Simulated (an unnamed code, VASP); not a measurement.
# GdAgGe: VASP beside the unnamed code, part 2 of 2

Wanted: the spread between two codes on one cell, functional and k mesh.

VASP 6.6.1 and the unnamed code.

So far: Starting point; VASP: single point, PBE, DFT+U.

## 3. The unnamed code: single point, PBE, DFT+U

Level of this step: the unnamed code beside VASP: Kohn-Sham DFT, plane waves, PBE, DFT+U (unnamed code).

The unnamed code runs on its default PAW (the set named soft_2) files.

The same cell, functional, mesh and smearing now go to the unnamed code, which takes its cutoff from its data sets.

Contents of input.yaml:

```yaml
crystal:
  lattice:
    - [7.1654, 0.0, 0.0]
    - [-3.5827, 6.2054184283, 0.0]
    - [0.0, 0.0, 4.2341]
  atoms:
    - { symbol: Gd, position: [0.41674, 0.0, 0.0], spin: 7.0 }
    - { symbol: Gd, position: [0.58326, 0.58326, 0.0], spin: 7.0 }
    - { symbol: Gd, position: [0.0, 0.41674, 0.0], spin: 7.0 }
    - { symbol: Ag, position: [0.75131, 0.0, 0.5] }
    - { symbol: Ag, position: [0.24869, 0.24869, 0.5] }
    - { symbol: Ag, position: [0.0, 0.75131, 0.5] }
    - { symbol: Ge, position: [0.6666666667, 0.3333333333, 0.5] }
    - { symbol: Ge, position: [0.3333333333, 0.6666666667, 0.5] }
    - { symbol: Ge, position: [0.0, 0.0, 0.0] }
hamiltonian:
  xc: pbe
  pseudopotentials: { kind: paw }
  hubbard: { sites: [{ species: Gd, l: f, u_eff: 6.0 }] }
magnetization:
  spin_polarized: true
kpoints:
  mp_grid: { grid: [8, 8, 10] }
scf:
  occupations: { method: fermi_dirac, width: 0.05 }
  n_extra_bands: 18
output:
  forces: true
  stress: true
  eigenvalues: true
```

The run is started by

```sh
$ dft run input.yaml --threads 4 --pin off --max-ram 9216MiB --backend cpu --events-out ev --progress --plain --runs-dir out
```

Numbers of over 12 decimals in the logs are rounded to 6 here.

The log of the run:

```text
Warning: the band count 95 (scf.n_extra_bands) hosts the net moment |M| = 21.0000 μB (N_el = 153) but caps the reachable moment at 2·n_bands − N_el = 37.0000 μB, below the 105 bands that the automatic rule leaves for it — a moment growing past the seed, or the majority channel's smearing tail, pins there with fewer empty majority states than that count leaves; raise or omit scf.n_extra_bands unless the cap is intended
Gd: projections on atomic orbitals take those of the free atom [Kr 4d10] 4f7 5s2 5p6 5d1 6s2, of charge +0.00 (hamiltonian.pseudopotentials.projection_atoms); the dataset's partial waves leave at most 2.5e-4 of an orbital's norm unspanned inside its sphere
Ag: projections on atomic orbitals take those of the free atom [Ar 3d10] 4s2 4p6 4d10 5s1, of charge +0.00 (hamiltonian.pseudopotentials.projection_atoms); the dataset's partial waves leave at most 1.2e-5 of an orbital's norm unspanned inside its sphere
Ge: projections on atomic orbitals take those of the free atom [Ar] 3d10 4s2 4p2, of charge +0.00 (hamiltonian.pseudopotentials.projection_atoms); the dataset's partial waves leave at most 1.2e-6 of an orbital's norm unspanned inside its sphere
scf.n_extra_bands = 18 over 77 filled bands (N_el = 153.0): the run solves 95 bands
Engine: dft, aarch64-unknown-linux-gnu
Pseudopotentials: kind: paw
Pseudopotential: Gd, paw, valence charge 18, recommended cutoff 420 eV (normal), Gd.paw
Pseudopotential: Ag, paw, valence charge 19, recommended cutoff 420 eV (normal), Ag.paw
Pseudopotential: Ge, paw, valence charge 14, recommended cutoff 420 eV (normal), Ge.paw
Functional definition: PBE
  parameter kappa = 0.804
  parameter beta = 0.066725
  exchange = pbe_x(kappa = kappa, mu = beta*pi^2/3)
  correlation = pbe_c(beta = beta)
Crystal: 9 atoms, lattice volume = 188.266 Å³
Basis set: ecut = 420 eV, 3645 PW (Γ), exchange–correlation on 96×96×60 points (8 copies of the dense FFT grid, shifted against one another)
Bands: 100, of which v1, the nominal top of the filled ones, is band 77 counted from 1 (76 counted from 0)
Symmetry: 12 space group operations
Space group: P-62m (ITA 189), of the structure as read, at distance tolerance 5.7e-5 Å
Magnetic group: BNS 189.221 (UNI 1451), of the structure as read, at distance tolerance 5.7e-5 Å
k-points: 60 of 640 (time reversal used)
Non-local potential: Gd, projectors of the file, l = 0: 3, l = 1: 2, l = 2: 2, l = 3: 3
Non-local potential: Ag, projectors of the file, l = 0: 3, l = 1: 2, l = 2: 2, l = 3: 1
Non-local potential: Ge, projectors of the file, l = 0: 2, l = 1: 2, l = 2: 3, l = 3: 1
PAW form: soft (Blöchl's): semilocal exchange-correlation on the pseudo side does not see the compensation charge
PAW one-centre angular grid: Gd, 590 points (default); XC on 64 Gauss nodes
PAW one-centre angular grid: Ag, 590 points (default); XC on 64 Gauss nodes
PAW one-centre angular grid: Ge, 590 points (default); XC on 64 Gauss nodes
Initial density: superposition of atomic densities (chi_scale 0.1, normalization cell, long waves kept (reshape's long-wave potential 0.01 eV rms))
Initial wavefunctions: pseudopotential atomic-orbital guess
Functional: x = pbe(κ = 0.804, μ = 0.219515), c = pbe(β = 0.066725)
SCF iter   1: F=—  HF=-63673.982065 eV  |F-HF|=—  |Δ(HF+E_count)|=         —  Δρ=1.08e-1 (↑1.08e-1 ↓1.06e-1)  dr2=1.72e2  dr2_m=6.51e-1  M=21.559 μB ∫|m|=21.848 μB  β_m=0.30  ethr=3.10e-3  ⟨swp⟩=5.1  Hψ=36906  notcnv=0  defer=243
preconditioner: auto → Kerker (q_TF=auto, 2.636 Å⁻¹)  [metal: Δε(μ)=0.002 eV  Ē_g=13.705 eV  σ=0.050 eV  W_gap=0.01  n_scr=56 (ndim 8)  ℏωp=30.0 eV  f_vac=0.000  D(μ)=7.43/eV (n_scr^D=56)]
spin=Collinear: Kerker preconditioning applied to the charge; magnetization (m = ρ↑ − ρ↓) channel mixes plain (no charge-response kernel on spin).
SCF iter   2: F=—  HF=-63658.867433 eV  |F-HF|=—  |Δ(HF+E_count)|=    1.51e1  Δρ=2.92e-2 (↑2.46e-2 ↓2.92e-2)  dr2=9.61e0  dr2_m=5.51e-1  M=21.213 μB ∫|m|=21.516 μB  β_m=0.32  ethr=3.10e-3  ⟨swp⟩=2.0  Hψ=25651  notcnv=0
SCF iter   3: F=—  HF=-63658.497166 eV  |F-HF|=—  |Δ(HF+E_count)|=   3.70e-1  Δρ=2.36e-2 (↑1.76e-2 ↓2.36e-2)  dr2=4.70e0  dr2_m=3.69e-1  M=21.273 μB ∫|m|=21.646 μB  β_m=0.52  ethr=3.10e-3  ⟨swp⟩=1.6  Hψ=14032  notcnv=0
SCF iter   4: F=—  HF=-63658.723705 eV  |F-HF|=—  |Δ(HF+E_count)|=   2.27e-1  Δρ=5.79e-3 (↑4.89e-3 ↓5.79e-3)  dr2=3.64e-1  dr2_m=2.30e-3  M=21.223 μB ∫|m|=21.814 μB  β_m=0.60  ethr=3.07e-3  ⟨swp⟩=2.8  Hψ=19359  notcnv=0
SCF iter   5: F=—  HF=-63658.632518 eV  |F-HF|=—  |Δ(HF+E_count)|=   9.12e-2  Δρ=2.88e-3 (↑2.88e-3 ↓2.35e-3)  dr2=5.62e-2  dr2_m=4.21e-3  M=21.194 μB ∫|m|=21.824 μB  β_m=0.68  ethr=2.38e-4  ⟨swp⟩=3.7  Hψ=26338  notcnv=0
SCF iter   6: F=—  HF=-63658.630852 eV  |F-HF|=—  |Δ(HF+E_count)|=   1.67e-3  Δρ=1.02e-3 (↑1.02e-3 ↓1.00e-3)  dr2=2.17e-2  dr2_m=1.19e-4  M=21.191 μB ∫|m|=21.822 μB  β_m=0.77  ethr=3.67e-5  ⟨swp⟩=2.0  Hψ=21476  notcnv=0
SCF iter   7: F=—  HF=-63658.626710 eV  |F-HF|=—  |Δ(HF+E_count)|=   4.14e-3  Δρ=5.42e-4 (↑4.66e-4 ↓5.42e-4)  dr2=4.49e-3  dr2_m=4.77e-6  M=21.185 μB ∫|m|=21.821 μB  β_m=0.88  ethr=1.42e-5  ⟨swp⟩=2.0  Hψ=20960  notcnv=0
SCF iter   8: F=—  HF=-63658.626352 eV  |F-HF|=—  |Δ(HF+E_count)|=   3.58e-4  Δρ=3.46e-4 (↑3.32e-4 ↓3.46e-4)  dr2=1.29e-3  dr2_m=3.64e-5  M=21.183 μB ∫|m|=21.818 μB  β_m=0.77  ethr=2.94e-6  ⟨swp⟩=2.0  Hψ=17516  notcnv=0
SCF iter   9: F=—  HF=-63658.626023 eV  |F-HF|=—  |Δ(HF+E_count)|=   3.29e-4  Δρ=2.05e-4 (↑1.20e-4 ↓2.05e-4)  dr2=3.75e-4  dr2_m=8.64e-6  M=21.182 μB ∫|m|=21.818 μB  β_m=0.87  ethr=8.40e-7  ⟨swp⟩=2.6  Hψ=20691  notcnv=0
SCF iter  10: F=—  HF=-63658.625947 eV  |F-HF|=—  |Δ(HF+E_count)|=   7.64e-5  Δρ=6.74e-5 (↑4.61e-5 ↓6.74e-5)  dr2=1.40e-5  dr2_m=1.08e-6  M=21.181 μB ∫|m|=21.815 μB  β_m=0.80  ethr=2.45e-7  ⟨swp⟩=2.0  Hψ=19894  notcnv=0
Bands: 95, of which v1, the nominal top of the filled ones, is band 77 counted from 1 (76 counted from 0)
Initial density: handed on by an earlier stage of this run
iter 1 solved again at ethr=9.64e-9 eV; its pass at ethr=6.54e-7 eV (dr2=1.47e-5 eV) is discarded
SCF iter   1: F=—  HF=-63658.625952 eV  |F-HF|=—  |Δ(HF+E_count)|=         —  Δρ=5.73e-5 (↑4.62e-5 ↓5.73e-5)  dr2=1.21e-5  dr2_m=6.25e-7  M=21.181 μB ∫|m|=21.815 μB  ethr=9.64e-9  ⟨swp⟩=2.7  Hψ=85886  notcnv=0
iteration 1: the SCF starts in the orbital order of the open f shells that the search before it chose, by its bands or by converging an SCF in each of two, with that order's moments; no other order was found more than 0.2 meV higher (one found slightly lower counts as degenerate)
preconditioner: auto → Kerker (q_TF=auto, 2.636 Å⁻¹)  [metal: Δε(μ)=0.008 eV  Ē_g=14.904 eV  σ=0.050 eV  W_gap=0.04  n_scr=56 (ndim 8)  ℏωp=30.0 eV  f_vac=0.000  D(μ)=1.25/eV (n_scr^D=6)]
spin=Collinear: Kerker preconditioning applied to the charge; magnetization (m = ρ↑ − ρ↓) channel mixes plain (no charge-response kernel on spin).
SCF iter   2: F=—  HF=-63658.625964 eV  |F-HF|=—  |Δ(HF+E_count)|=         —  Δρ=7.88e-5 (↑7.88e-5 ↓7.11e-5)  dr2=4.61e-5  dr2_m=2.12e-7  M=21.181 μB ∫|m|=21.815 μB  β_m=0.30  ethr=7.89e-9  ⟨swp⟩=2.2  Hψ=20889  notcnv=0
Mixer restart at iter 2: flushing history
SCF iter   3: F=—  HF=-63658.625953 eV  |F-HF|=—  |Δ(HF+E_count)|=   1.03e-5  Δρ=3.41e-5 (↑3.41e-5 ↓3.17e-5)  dr2=1.10e-5  dr2_m=2.71e-8  M=21.181 μB ∫|m|=21.815 μB  β_m=0.40  ethr=7.89e-9  ⟨swp⟩=2.0  Hψ=20256  notcnv=0
SCF iter   4: F=—  HF=-63658.625951 eV  |F-HF|=—  |Δ(HF+E_count)|=   2.68e-6  Δρ=7.22e-6 (↑6.13e-6 ↓7.22e-6)  dr2=9.37e-7  dr2_m=1.26e-9  M=21.181 μB ∫|m|=21.815 μB  β_m=0.65  ethr=7.22e-9  ⟨swp⟩=2.0  Hψ=15601  notcnv=0
SCF iter   5: F=—  HF=-63658.625950 eV  |F-HF|=—  |Δ(HF+E_count)|=   2.35e-7  Δρ=1.87e-6 (↑1.65e-6 ↓1.87e-6)  dr2=6.90e-8  dr2_m=4.64e-10  M=21.180 μB ∫|m|=21.815 μB  β_m=0.67  ethr=6.12e-10  ⟨swp⟩=2.0  Hψ=17427  notcnv=0
SCF iter   6: F=-63658.625950 eV  HF=-63658.625950 eV  |F-HF|=7.23e-9  |Δ(HF+E_count)|=   1.37e-8  Δρ=8.87e-7 (↑7.85e-7 ↓8.87e-7)  dr2=1.21e-8  dr2_m=4.02e-11  M=21.180 μB ∫|m|=21.815 μB  ethr=4.51e-11  ⟨swp⟩=2.7  Hψ=40943  notcnv=0
SCF 1 converged in 6 iterations: F = -63658.625950 eV  dr2 = 1.21e-8
  greatest PAW one-centre occupation: 1.001 electrons in one spin orbital (limit 2), on the Ag atom at site 5 (counted from 0), in its partial waves of l = 0
SCF converged after 16 iterations (10 of them in the search for the orbital order of the open f shells)
Magnetization: 21.1805 μB (87.0902 up, 65.9098 down)
Absolute magnetization: 21.8134 μB (∫|ρ↑−ρ↓|, with the PAW one-centre terms)
Spin contamination: 0.0555 ħ² per cell (⟨S²⟩ above its minimum at these occupations)
Per-site moments (μB) at R_I (Å): [(7.055253, 1.231770), (7.055253, 1.231770), (7.055253, 1.231770), (-0.022701, 1.131276), (-0.022701, 1.131276), (-0.022701, 1.131276), (-0.065582, 1.131276), (-0.065582, 1.131276), (-0.042780, 1.141462)]
Free energy (F): -63658.625950 eV
Harris-Foulkes:  -63658.625950 eV  (|F-HF|=7.23e-9)
Internal energy: -63658.615185 eV  (E = F + TS)
E sigma→0 (E₀):  -63658.620568 eV
Entropy (-TS):   -0.010765 eV (-1.196 meV/atom)
Fermi energy:    14.702448 eV
--- Per-component energies (eV) ---
  E_band       = -1093.292949
  E_kinetic    = 3134.587191
  E_local      = -19491.608739  (includes V_loc(G=0)·N_el)
  E_nonlocal   = 2343.777536
  E_hartree    = 8560.444529
  E_xc         = -1490.180901
  E_vxc        = -1669.353861  (∫ρ·V_xc dr)
  E_hubbard    = 0.220250  (on-site DFT+U / exact-exchange correction)
  E_vhub       = -62.714724  (the Hubbard potential's part of the band-sum identity)
  E_paw        = -37102.679384  (= ΣΔE_a)
  E_vpaw       = -2468.869815  (= ΣTr[D̂ρ^β])
  E_aug_tail   = 0.001720  (compensation charges beyond the density's cutoff)
  E_ewald      = -19613.177387
  E_smearing   = -0.010765  (= −TS)
  E_closure    = -0.000000  (closes the sum)
  Σ components = -63658.625950   (vs F -63658.625950, Δ=0.00e0)
--- Forces (eV/Å), atoms counted from 1 ---
  atom   1  Gd    -0.01231869     0.00000000     0.00000000
  atom   2  Gd     0.00615935     0.01066830     0.00000000
  atom   3  Gd     0.00615935    -0.01066830     0.00000000
  atom   4  Ag    -0.03025295     0.00000000     0.00000000
  atom   5  Ag     0.01512647     0.02619982     0.00000000
  atom   6  Ag     0.01512647    -0.02619982     0.00000000
  atom   7  Ge    -0.00000000     0.00000000     0.00000000
  atom   8  Ge    -0.00000000    -0.00000000     0.00000000
  atom   9  Ge    -0.00000000    -0.00000000     0.00000000
  max |Σ_I F_I| component: 1.61e-16 eV/Å
--- Stress (GPa, compression-positive) ---
        2.247594       0.000000       0.000000
        0.000000       2.247594       0.000000
        0.000000       0.000000       2.265492
  P = ⅓ Tr σ = 2.2536 GPa (22.536 kbar)
--- Band table (eV; the first three rows and the last of 120) ---
  k-point 0 ↑: bands = [... 73 lower, 9.8080, 9.9766, 9.9766, 10.1567, 11.0424, 11.0424, 11.0811, 11.8448, ... 14 higher]
  k-point 1 ↑: bands = [... 73 lower, 9.8229, 9.9766, 9.9766, 10.1548, 11.0621, 11.0621, 11.0747, 11.9183, ... 14 higher]
  k-point 2 ↑: bands = [... 73 lower, 9.8585, 9.9829, 9.9829, 10.1580, 11.0582, 11.0830, 11.0830, 12.1793, ... 14 higher]
  k-point 59 ↓: bands = [... 73 lower, 17.3629, 17.5531, 17.7062, 17.7187, 17.7553, 17.7601, 17.7620, 17.8010, ... 14 higher]
Occupation matrices written to <dir>
```

Wall time 5.9 min (4 threads of Arm Neoverse N1, shared host); peak memory 2.4 GiB.

The run ends at a pressure of 2.25 GPa, with forces up to 0.030 eV/Å.

## 4. Differences

Known differences besides the potentials themselves: U acts on the PAW sphere in VASP and on atomic orbitals in the unnamed code, so only states and trends compare; the data sets hold 153 valence electrons in the unnamed code (default PAW (the set named soft_2) files) and 129 in VASP; the cutoff is 420 eV in the unnamed code and 420 eV in VASP (PREC = Normal); site moments are counted in spheres of each program's own size. Total energies have different zeros and are not compared.

The two programs side by side:

```csv
quantity,unnamed code,VASP,difference
pressure (GPa),2.25,2.02,+0.24
total moment (μB),21.18,21.17,+0.01
moment on Gd1 (μB),7.05,6.90,+0.16
moment on Gd2 (μB),7.05,6.90,+0.16
moment on Gd3 (μB),7.05,6.90,+0.16
moment on Ge7 (μB),-0.07,-0.06,0.00
moment on Ge8 (μB),-0.07,-0.06,0.00
```

At this near-relaxed geometry the largest component of a force difference is 4 meV/Å. VASP's last cycles still show a density residual of 3e-03, so its state may not be settled.

## 5. What came out

| Item | Value |
| --- | --- |
| difference in total moment (single point, PBE, DFT+U) | 0.010 μB |

What this shows: The difference in total moment is 0.010 μB (single point, PBE, DFT+U). How closely two codes agree says nothing of how well the functional describes the real material.

[Lines on the potential files, build, host, timing and source positions are cut from VASP's logs without a mark.]

[Logs are printed without paths, hosts, clocks, repeated set-up lines and the standing remarks that a program may print on its own settings, such as how far it seeks lower states.]

[Hosts, paths, dates, database ids (printed as entryN), source tags and the programs' standing remarks are cut or masked in the printed files.]
